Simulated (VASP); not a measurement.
## A VASP study of HfSiO4 (Hafnon) (LDA): structure first, properties next

How well does LDA reproduce what experiment finds for HfSiO4 (Hafnon)? The cell is relaxed first, and properties follow on it. The steps: relaxing cell and atoms (LDA), second relaxation, single point with fields (LDA), bands along the symmetry lines (LDA), total and projected DOS (LDA), elastic tensor by finite strains (LDA), field gradients at the nuclei (LDA) and independent-particle dielectric function (LDA). The start is a cell from a database of measured crystal structures.

Program: VASP 6.6.1. Level of theory: LDA; plane waves and PAW (Hf_pv, Si, O). Results are calculated unless marked as measured.

**Measured values to reproduce.**

For HfSiO4, zircon-type tetragonal (literature hafnon), “The physical and mechanical properties of hafnium orthosilicate: experiments and first-principles calculations” (2020, arxiv:2003.07546) quotes earlier work: lattice constant a (a of conventional tetragonal cell) 6.5725 Å; lattice constant c (c of conventional tetragonal cell) 5.9632 Å.

This is a report of a sequence of runs, with most program output left out.

**1. The starting structure**

Before any relaxation, the start is as follows. It takes space group I4_1/amd (No. 141, tetragonal). Conventional cell: a = 6.572 Å, b = 6.572 Å, c = 5.963 Å, α = 90.00°, β = 90.00°, γ = 90.00°. Nearest to Hf lie 8 O at 2.11 to 2.26 Å. Nearest to Si lie 4 O at 1.62 Å. Nearest to O lie 1 Si at 1.62 Å and 2 Hf at 2.11 to 2.26 Å. Farther neighbours and most contacts between anions are not listed.

**2. Relaxing cell and atoms (LDA)**

The start need not lie at this functional's minimum. ISIF = 3 frees volume, shape and positions, and EDIFFG sets the threshold on forces and stress at which the search stops. LDA, the lowest rung, knows the local density alone.

Input file INCAR:

```
SYSTEM = HfSiO4
PREC = Accurate
ENCUT = 520
EDIFF = 1E-06
NELM = 100
ISMEAR = 0
SIGMA = 0.05
LREAL = .FALSE.
ALGO = Normal
GGA = CA
NBANDS = 50
LASPH = .TRUE.
LORBIT = 11
LWAVE = .FALSE.
LCHARG = .FALSE.
KPAR = 8
IBRION = 2
NSW = 60
ISIF = 3
EDIFFG = -0.01
```

Input file POSCAR:

```
HfSiO4
1.0
   -3.2862500000      3.2862500000      2.9816000000
    3.2862500000     -3.2862500000      2.9816000000
    3.2862500000      3.2862500000     -2.9816000000
Hf Si O
2 2 8
Direct
    0.7500000000      0.2500000000      0.5000000000
    0.0000000000      0.0000000000      0.0000000000
    0.2500000000      0.7500000000      0.5000000000
    0.5000000000      0.5000000000      0.0000000000
    0.1353000000      0.3198000000      0.8155000000
    0.0698000000      0.7543000000      0.6845000000
    0.5043000000      0.3198000000      0.1845000000
    0.0698000000      0.3853000000      0.3155000000
    0.6147000000      0.9302000000      0.6845000000
    0.6802000000      0.8647000000      0.1845000000
    0.2457000000      0.9302000000      0.3155000000
    0.6802000000      0.4957000000      0.8155000000
```

Input file KPOINTS:

```
Automatic mesh
0
Gamma
5 5 5
0 0 0
```

The projector-augmented-wave data sets are Hf_pv, Si and O (LDA family, release 64).

On the command line:

```bash
$ mpirun -np 8 vasp_std
```

It took 3 min on 8 MPI ranks of Intel Xeon Platinum 8259CL at 2.50GHz (Skylake/Cascade Lake), shared host; peak memory 2.6 GiB; 21 min of CPU time.

The gap is read on the k-mesh alone, so it is an upper bound where the band edges lie off the mesh. Harder data sets than Hf_pv exist (the GW ones), and pressures, volumes and forces can shift noticeably with them. The run keeps the 16 symmetry operations of its start, so it cannot find a distortion of lower symmetry.

Relaxation path:

```csv
step,energy less that of the first step (eV),largest force (eV/Å),pressure (GPa),volume (Å³)
1,0.0000,0.5395,-5.84,128.80
2,0.0084,0.4712,7.54,121.65
3,-0.0959,0.0887,0.32,125.21
4,-0.0959,0.0799,0.44,125.13
5,-0.0958,0.1515,-0.51,125.45
6,-0.0970,0.0539,0.01,125.29
7,-0.0976,0.0139,-0.10,125.36
8,-0.0976,0.0140,-0.10,125.36
9,-0.0977,0.0069,0.08,125.27
```

```csv
"conventional cell, symmetrised",before,after,change
a (Å),6.572,6.506,-1.0 %
b (Å),6.572,6.506,-1.0 %
c (Å),5.963,5.919,-0.7 %
volume (Å³/atom),10.73,10.44,-2.7 %
```

The atoms that moved most (Å, as changes of fractional coordinates times the final cell):

```csv
atom,dx,dy,dz,length
O5,0.000,-0.007,-0.013,0.015
O8,-0.007,0.000,-0.013,0.015
O6,0.007,0.000,-0.013,0.015
O7,0.000,0.007,-0.013,0.015
O11,0.000,-0.007,0.013,0.015
O12,-0.007,0.000,0.013,0.015
O9,0.000,0.007,0.013,0.015
O10,0.007,0.000,0.013,0.015
```

Final coordinates:

```xyz
12
Lattice="-3.2530 3.2530 2.9596 3.2530 -3.2530 2.9596 3.2530 3.2530 -2.9596" Properties=species:S:1:pos:R:3 pbc="T T T"
Hf    0.0000    3.2530    1.4798
Hf    0.0000    0.0000    0.0000
Si    3.2530    0.0000    1.4798
Si    0.0000    0.0000    2.9596
O     3.2530    2.0461   -1.0800
O     4.4599    0.0000    0.3998
O     0.0000    1.2069    1.8796
O     2.0461    0.0000    0.3998
O     3.2530    1.2069    2.5599
O     1.2069    0.0000    4.0397
O     3.2530   -1.2069    2.5599
O     2.0461    3.2530    1.0800
```

Numbers from this step:

```
electrons                       : 76
bands                           : 50
irreducible k-points            : 18
symmetry operations             : 16
free energy (TOTEN)             : -119.0714 eV
Fermi energy                    : 3.626 eV
pressure                        : 0.08461 GPa
metallic                        : no
valence top at k                : 0, 0, 0
conduction bottom at k          : 0.2, 0.2, 0.2
least direct gap at k           : 0.2, 0.2, 0.2
SCF cycles over all ionic steps : 69
gap on the k-mesh               : 5.421 eV
least direct gap on the k-mesh  : 5.822 eV
```

It ends with a largest force of 0.007 eV/Å and a pressure of 0.08 GPa. The volume lies -2.7 % from that of the database's start, which holds the thermal and zero-point expansion of its experiment.

**3. Second relaxation**

A relaxation keeps the plane waves of the cell it began with, so it is repeated from the new cell, on a basis made for it.

INCAR is that of step 2.

Input file POSCAR:

```
HfSiO4
1.0
   -3.2529913096      3.2529913096      2.9596192933
    3.2529913096     -3.2529913096      2.9596192933
    3.2529913096      3.2529913096     -2.9596192933
Hf Si O
2 2 8
Direct
    0.7500000000      0.2500000000      0.5000000000
    0.0000000000      0.0000000000      0.0000000000
    0.2500000000      0.7500000000      0.5000000000
    0.5000000000      0.5000000000      0.0000000000
    0.1320285051      0.3175371699      0.8144913352
    0.0675371699      0.7530458347      0.6855086648
    0.5030458347      0.3175371699      0.1855086648
    0.0675371699      0.3820285051      0.3144913352
    0.6179714949      0.9324628301      0.6855086648
    0.6824628301      0.8679714949      0.1855086648
    0.2469541653      0.9324628301      0.3144913352
    0.6824628301      0.4969541653      0.8144913352
```

KPOINTS is that of step 2.

On the command line:

```bash
$ mpirun -np 8 vasp_std
```

It took 30 s on 8 MPI ranks; peak memory 2.3 GiB.

Little changed from the start: no atom moved by 0.005 Å and no cell edge by 0.1 %.

Numbers from this step:

| Item | Value |
| --- | --- |
| free energy (TOTEN) | -119.0658 eV |
| Fermi energy | 3.548 eV |
| pressure | 0.1076 GPa |
| SCF cycles over all ionic steps | 14 |
| least direct gap on the k-mesh | 5.823 eV |

It ends with a largest force of 0.007 eV/Å and a pressure of 0.11 GPa. The volume moved by under 0.01 %: the run met its threshold at the first step.

**4. Single point with fields (LDA)**

The relaxed cell gets a fresh self-consistent run, on a basis set for its own volume, to fix the density and to check the remaining stress.

Edit INCAR of step 3 so:

```diff
@@ -14,7 +14,5 @@
 LWAVE = .FALSE.
-LCHARG = .FALSE.
-KPAR = 8
-IBRION = 2
-NSW = 60
-ISIF = 3
-EDIFFG = -0.01
+LCHARG = .TRUE.
+ISIF = 2
+LELF = .TRUE.
+LVHAR = .TRUE.
```

POSCAR is that of step 3.

KPOINTS is that of step 3.

On the command line:

```bash
$ mpirun -np 8 vasp_std
```

The job ended after 37 s (8 MPI ranks; peak memory 1.1 GiB; 4.1 min of CPU time).

This step gave:

```
SCF cycles                     : 14
bands                          : 56
Fermi energy                   : 3.620 eV
pressure                       : 0.1083 GPa
least direct gap on the k-mesh : 5.822 eV
```

Valence electrons inside each PAW sphere by angular momentum. Sphere charges, by row:

```csv
atom,s (e),p (e),d (e),tot (e)
Hf1,0.307,6.664,1.474,8.446
Hf2,0.307,6.664,1.474,8.446
Si3,0.678,1.046,0,1.724
Si4,0.678,1.046,0,1.724
O5,1.547,3.613,0,5.16
O6,1.547,3.613,0,5.16
O7,1.547,3.613,0,5.16
O8,1.547,3.613,0,5.16
O9,1.547,3.613,0,5.16
O10,1.547,3.613,0,5.16
O11,1.547,3.613,0,5.16
O12,1.547,3.613,0,5.16
```

ELF in the ac plane of the conventional cell at fractional y = 0.000, with atoms of Hf and Si and O within 0.2 Å of it. It is the smooth field of the valence electrons, not physical close to the nuclei.

Ten even steps from '_' (0.03) to '@' (0.83), each cell a mean:
```
..==--::**%%@@**::..==%%@@%%==::==::
====::....----------------::....--==
::--++**==....====--++::..--****--::
..**@@@@@@++::==..__------%%@@@@%%--
::##%%**%%%%--==::..----++@@**##@@==
--%%%%**%%%%----======::**@@####@@++
::%%@@@@@@**..__..::..__==%%@@@@@@++
__--####++::____________..==**##++..
__..::::..____........______..::..__
......________..::::::..______....::
::....______..............______..::
....____..--==::____..====::______..
______::**%%@@%%--..**@@%%##==______
--::..++@@%%@@@@++--%%@@%%@@##::..--
--==--**@@****@@++--%%%%++%%%%--==--
__--==++@@%%%%@@==::##@@##@@##--==..
```
Columns run along a (6.5 Å), rows up along c (5.9 Å), edges of the conventional cell, whose origin can differ from the input's. Atoms in or near the plane, at fractional coordinates: Hf at (0.50, 0.75), Hf at (0.00, 0.00), Si at (0.50, 0.25), Si at (0.00, 0.50), O at (0.69, 0.07), O at (0.31, 0.07), O at (0.19, 0.68), O at (0.81, 0.68).

Valence density in the ac plane of the conventional cell at fractional y = 0.000, with atoms of Hf and Si and O within 0.2 Å of it. It is the smooth field of the valence electrons, not physical close to the nuclei.

Ten even steps from '_' (-0.1 e/Å³) to '@' (7.3 e/Å³), each cell a mean:
```
==--..__........______..::..____::==
::..____________......__________..::
______________..----::______________
____::==::..__::====--..__..----..__
__..++@@**....::====--....==@@%%--__
__..++%%++..__..::::..____--####--..
__..::::..________________..::::..__
____________________________________
____________________________________
____________________________________
____________________________________
____________________________________
__________......______....__________
..______::====::____..--++--..____..
--::....==@@%%--____..**@@**..__..--
==--....--##**::____..==##++....::==
```
Columns run along a (6.5 Å), rows up along c (5.9 Å), edges of the conventional cell, whose origin can differ from the input's. Atoms in or near the plane, at fractional coordinates: Hf at (0.50, 0.75), Hf at (0.00, 0.00), Si at (0.50, 0.25), Si at (0.00, 0.50), O at (0.69, 0.07), O at (0.31, 0.07), O at (0.19, 0.68), O at (0.81, 0.68).

Electrostatic potential energy in the ac plane of the conventional cell at fractional y = 0.000, with atoms of Hf and Si and O within 0.2 Å of it. With pseudopotentials it is smooth inside the atoms' cores, unlike the true potential.

Values in eV, 9 rows by 16 columns, each cell a mean:
```
-21 -17  -9   0  -1  -5  -4  -7  -8  -5  -4  -4   1  -4 -14 -20
 -8  -5  -4  -4   1  -4 -14 -20 -21 -17  -9   0  -1  -5  -4  -7
 -2  -9 -47 -50 -21  -6 -16 -22 -23 -19 -10  -8 -45 -50 -25  -2
-46 -26 -27 -28  -5   1  -6 -11 -12  -9  -2   0 -21 -30 -22 -40
-74 -54  -8   2   5   4   2   0  -1   1   4   5   3  -2 -32 -71
-29 -13  -1   3   4   1  -7 -24 -29 -13  -1   3   4   1  -7 -24
 -1   1   4   5   3  -2 -32 -71 -74 -54  -8   2   5   4   2   0
-12  -9  -2   0 -21 -30 -22 -40 -46 -26 -27 -28  -5   0  -6 -11
-23 -19 -10  -8 -45 -50 -25  -2  -2  -9 -47 -50 -21  -6 -16 -22
```
Columns run along a (6.5 Å; values clipped at the 3rd and 97th percentile), rows up along c (5.9 Å), edges of the conventional cell, whose origin can differ from the input's. Atoms in or near the plane, at fractional coordinates: Hf at (0.50, 0.75), Hf at (0.00, 0.00), Si at (0.50, 0.25), Si at (0.00, 0.50), O at (0.69, 0.07), O at (0.31, 0.07), O at (0.19, 0.68), O at (0.81, 0.68).

In this run the pressure is 0.11 GPa, small enough to go on.

**5. Bands along the symmetry lines (LDA)**

The mesh alone shows little of the dispersion and can miss band extrema, so KPOINTS_OPT adds a path through the symmetry points after the self-consistent cycle.

Input file INCAR:

```
SYSTEM = HfSiO4
PREC = Accurate
ENCUT = 520
EDIFF = 1E-06
NELM = 100
ISMEAR = 0
SIGMA = 0.05
LREAL = .FALSE.
ALGO = Normal
GGA = CA
NBANDS = 66
LASPH = .TRUE.
LORBIT = 11
LWAVE = .FALSE.
LCHARG = .FALSE.
KPAR = 8
```

POSCAR is that of step 4.

KPOINTS is that of step 4.

Input file KPOINTS_OPT:

```
Line mode
12
Line-mode
Reciprocal
  0.00000000   0.00000000   0.00000000 GAMMA
  0.00000000   0.00000000   0.50000000 X

  0.00000000   0.00000000   0.50000000 X
 -0.50000000   0.50000000   0.50000000 M

 -0.50000000   0.50000000   0.50000000 M
  0.00000000   0.00000000   0.00000000 GAMMA

  0.00000000   0.00000000   0.00000000 GAMMA
  0.45694069   0.45694069  -0.45694069 Z

  0.45694069   0.45694069  -0.45694069 Z
  0.25000000   0.25000000   0.25000000 P

  0.25000000   0.25000000   0.25000000 P
  0.00000000   0.50000000   0.00000000 N

  0.00000000   0.50000000   0.00000000 N
 -0.45694069   0.54305931   0.45694069 Z1

 -0.45694069   0.54305931   0.45694069 Z1
 -0.50000000   0.50000000   0.50000000 M

  0.00000000   0.00000000   0.50000000 X
  0.25000000   0.25000000   0.25000000 P
```

On the command line:

```bash
$ mpirun -np 8 vasp_std
```

The job ended after 1.8 min (8 MPI ranks; peak memory 3.1 GiB; 14 min of CPU time).

Spin-orbit coupling is off here; with elements this heavy it splits and shifts levels by tenths of an eV or more.

This step gave:

```yaml
bands: 66
pressure: 0.1093 GPa
least_gap_on_mesh_and_path: 5.409 eV
least_direct_gap_on_mesh_and_path: 5.822 eV
valence_top_at_k: 0.04154, 0.04154, -0.04154
conduction_bottom_at_k: 0.2688, 0.2688, 0.1857
least_direct_gap_at_k: 0.1591, 0.3409, 0.1591
```

Electronic bands along the path, in eV, zero at the valence-band top; v1 is the highest filled band, c1 the lowest empty one:

```csv
point,v4,v3,v2,v1,c1,c2,c3,c4
Γ,-0.58,-0.55,-0.55,0.00,5.86,6.20,6.20,6.34
0.55 of the way,-0.89,-0.73,-0.62,-0.31,5.61,5.64,6.24,6.32
X,-0.97,-0.97,-0.65,-0.65,5.42,5.42,6.62,6.62
0.45 of the way,-1.11,-1.11,-0.77,-0.77,5.82,5.82,6.72,6.72
M,-1.15,-1.15,-0.84,-0.84,6.41,6.41,6.75,6.75
0.45 of the way,-0.88,-0.82,-0.69,-0.65,5.79,5.88,6.30,6.72
Γ,-0.58,-0.55,-0.55,0.00,5.86,6.20,6.20,6.34
0.55 of the way,-1.03,-0.30,-0.30,-0.26,5.96,6.57,6.57,6.57
Z,-1.07,-1.07,-0.81,-0.81,6.32,6.50,6.64,6.89
0.55 of the way,-1.01,-0.67,-0.58,-0.52,5.66,5.91,6.75,6.77
P,-1.16,-1.16,-0.53,-0.53,5.43,5.43,6.93,6.93
0.55 of the way,-1.04,-0.81,-0.44,-0.33,5.54,5.73,6.80,6.87
N,-0.98,-0.87,-0.28,-0.17,5.73,5.89,6.72,6.92
0.45 of the way,-1.00,-0.70,-0.62,-0.34,5.89,6.21,6.67,6.80
Z1,-1.07,-1.07,-0.81,-0.81,6.32,6.50,6.64,6.89
0.45 of the way,-1.12,-1.12,-0.84,-0.84,6.36,6.46,6.68,6.82
M,-1.15,-1.15,-0.84,-0.84,6.41,6.41,6.75,6.75
jump to X,-0.97,-0.97,-0.65,-0.65,5.42,5.42,6.62,6.62
0.45 of the way,-0.98,-0.98,-0.58,-0.58,5.42,5.42,6.77,6.77
P,-1.16,-1.16,-0.53,-0.53,5.43,5.43,6.93,6.93
```

Of the projections kept (Hf, Si, O), the largest for each band there; the rest of the weight can lie on other orbitals:

```csv
point,v4,v3,v2,v1,c1,c2,c3,c4
Γ,O 1.00,O 0.92,O 0.92,O 1.00,Hf 0.95,Hf 0.83,O 0.70,Hf 0.90
X,O 0.96,O 0.96,O 0.98,O 0.98,Hf 0.87,Hf 0.87,Hf 0.86,Hf 0.86
M,O 1.00,O 1.00,O 0.85,O 0.85,Hf 0.78,Hf 0.78,Hf 0.72,Hf 0.72
Γ,O 1.00,O 0.92,O 0.92,O 1.00,Hf 0.95,Hf 0.83,O 0.70,Hf 0.90
Z,O 0.97,O 0.97,O 0.86,O 0.86,Hf 0.80,Hf 0.77,Hf 0.73,Hf 0.70
P,O 0.92,O 0.92,O 0.97,O 0.97,Hf 0.87,Hf 0.87,Hf 0.77,Hf 0.77
```

The path finds the gap of the mesh within 0.02 eV, so the mesh comes close to both band edges.

**6. Total and projected DOS (LDA)**

A density of states needs more k-points than a total energy; ISMEAR = -5 takes tetrahedra, and LORBIT projects the states on the PAW spheres. The mesh is finer than in the run before.

Edit INCAR of step 5 so:

```diff
@@ -5,3 +5,3 @@
 NELM = 100
-ISMEAR = 0
+ISMEAR = -5
 SIGMA = 0.05
@@ -16 +16,2 @@
 KPAR = 8
+NEDOS = 2001
```

POSCAR is that of step 5.

Input file KPOINTS:

```
Automatic mesh
0
Gamma
8 8 8
0 0 0
```

On the command line:

```bash
$ mpirun -np 8 vasp_std
```

Run time: 66 s. Hardware: 8 MPI ranks; peak memory 4 GiB.

This step gave:

```
irreducible k-points           : 59
Fermi energy                   : 3.341 eV
pressure                       : 0.1096 GPa
valence top at k               : 0, 0, 0
conduction bottom at k         : 0.5, 0.5, 0
least direct gap at k          : 0.25, 0.25, 0.125
gap on the k-mesh              : 5.417 eV
least direct gap on the k-mesh : 5.816 eV
```

The density of states has structure finer than the step of the table below, so its rows give means over 1 eV, whole bins alone (the curve runs from -12.0 to 7.37 eV). Peaks (eV: height): total -2.9: 12.0, -2.3: 12.4, -1.0: 16.1, 6.9: 11.0; O p -2.9: 7.05, -2.3: 7.72, -1.9: 6.26, -1.0: 11.2; Hf d -2.9: 1.03, 5.7: 5.77, 6.9: 7.03; Si p -5.4: 0.776, -5.2: 0.726, -4.6: 0.786, -3.1: 0.598; Hf p -4.6: 0.426, -3.6: 0.433, -2.9: 0.353, -2.3: 0.348.

States under -12.0 eV and over 7.4 eV are left out. Density of states against energy, zero at the valence-band top; means over each step; 7 of 8 lines; values in states/eV/cell:

```csv
energy (eV),total,O p,Hf d,Si p,Hf p,O s,Hf s
-9,0,0,0,0,0,0,0
-8,0.0999,0.0439,0.00533,6.5e-4,6.7e-4,0.00428,0.00624
-7,2.09,0.955,0.164,0.0373,0.0382,0.109,0.0655
-6,3.05,1.47,0.193,0.146,0.0856,0.153,0.108
-5,6.67,3.43,0.484,0.570,0.244,0.129,0.136
-4,6.43,3.41,0.435,0.301,0.252,0.0955,0.0624
-3,7.61,4.45,0.588,0.295,0.240,0.0767,0.0659
-2,8.63,5.48,0.516,0.129,0.265,0.0495,0.0504
-1,11.2,7.75,0.289,0.0393,0.224,0.0261,0.0145
0,2.33,1.72,0.0235,0.00352,0.0457,0.00254,0.00118
1,0,0,0,0,0,0,0
2,0,0,0,0,0,0,0
3,0,0,0,0,0,0,0
4,0,0,0,0,0,0,0
5,0.321,0.0181,0.207,0.00759,0.00102,0.00298,1.7e-4
6,4.56,0.395,2.94,0.0690,0.0104,0.0720,0.00344
```

The gap on this mesh is 5.42 eV. In the top eV of the valence band the largest shares in the PAW spheres are O p 72 %; in the lowest eV of the conduction band, Hf d 64 % and O p 9 %. The rest lies in smaller channels or between the spheres.

(Part 1 of 2 ends here.)

[Lines on the potential files, build, host, timing and source positions are cut from VASP's logs without a mark.]

[Logs are printed without paths, hosts, clocks, repeated set-up lines and the standing remarks that a program may print on its own settings, such as how far it seeks lower states.]

[Hosts, paths, dates, database ids (printed as entryN), source tags and the programs' standing remarks are cut or masked in the printed files.]

[A measured line is paired with the nearest computed mode of its activity, which favours agreement.]

[In band tables of VASP the shares of atoms and orbitals are scaled to a sum of 1 inside the atoms' spheres.]
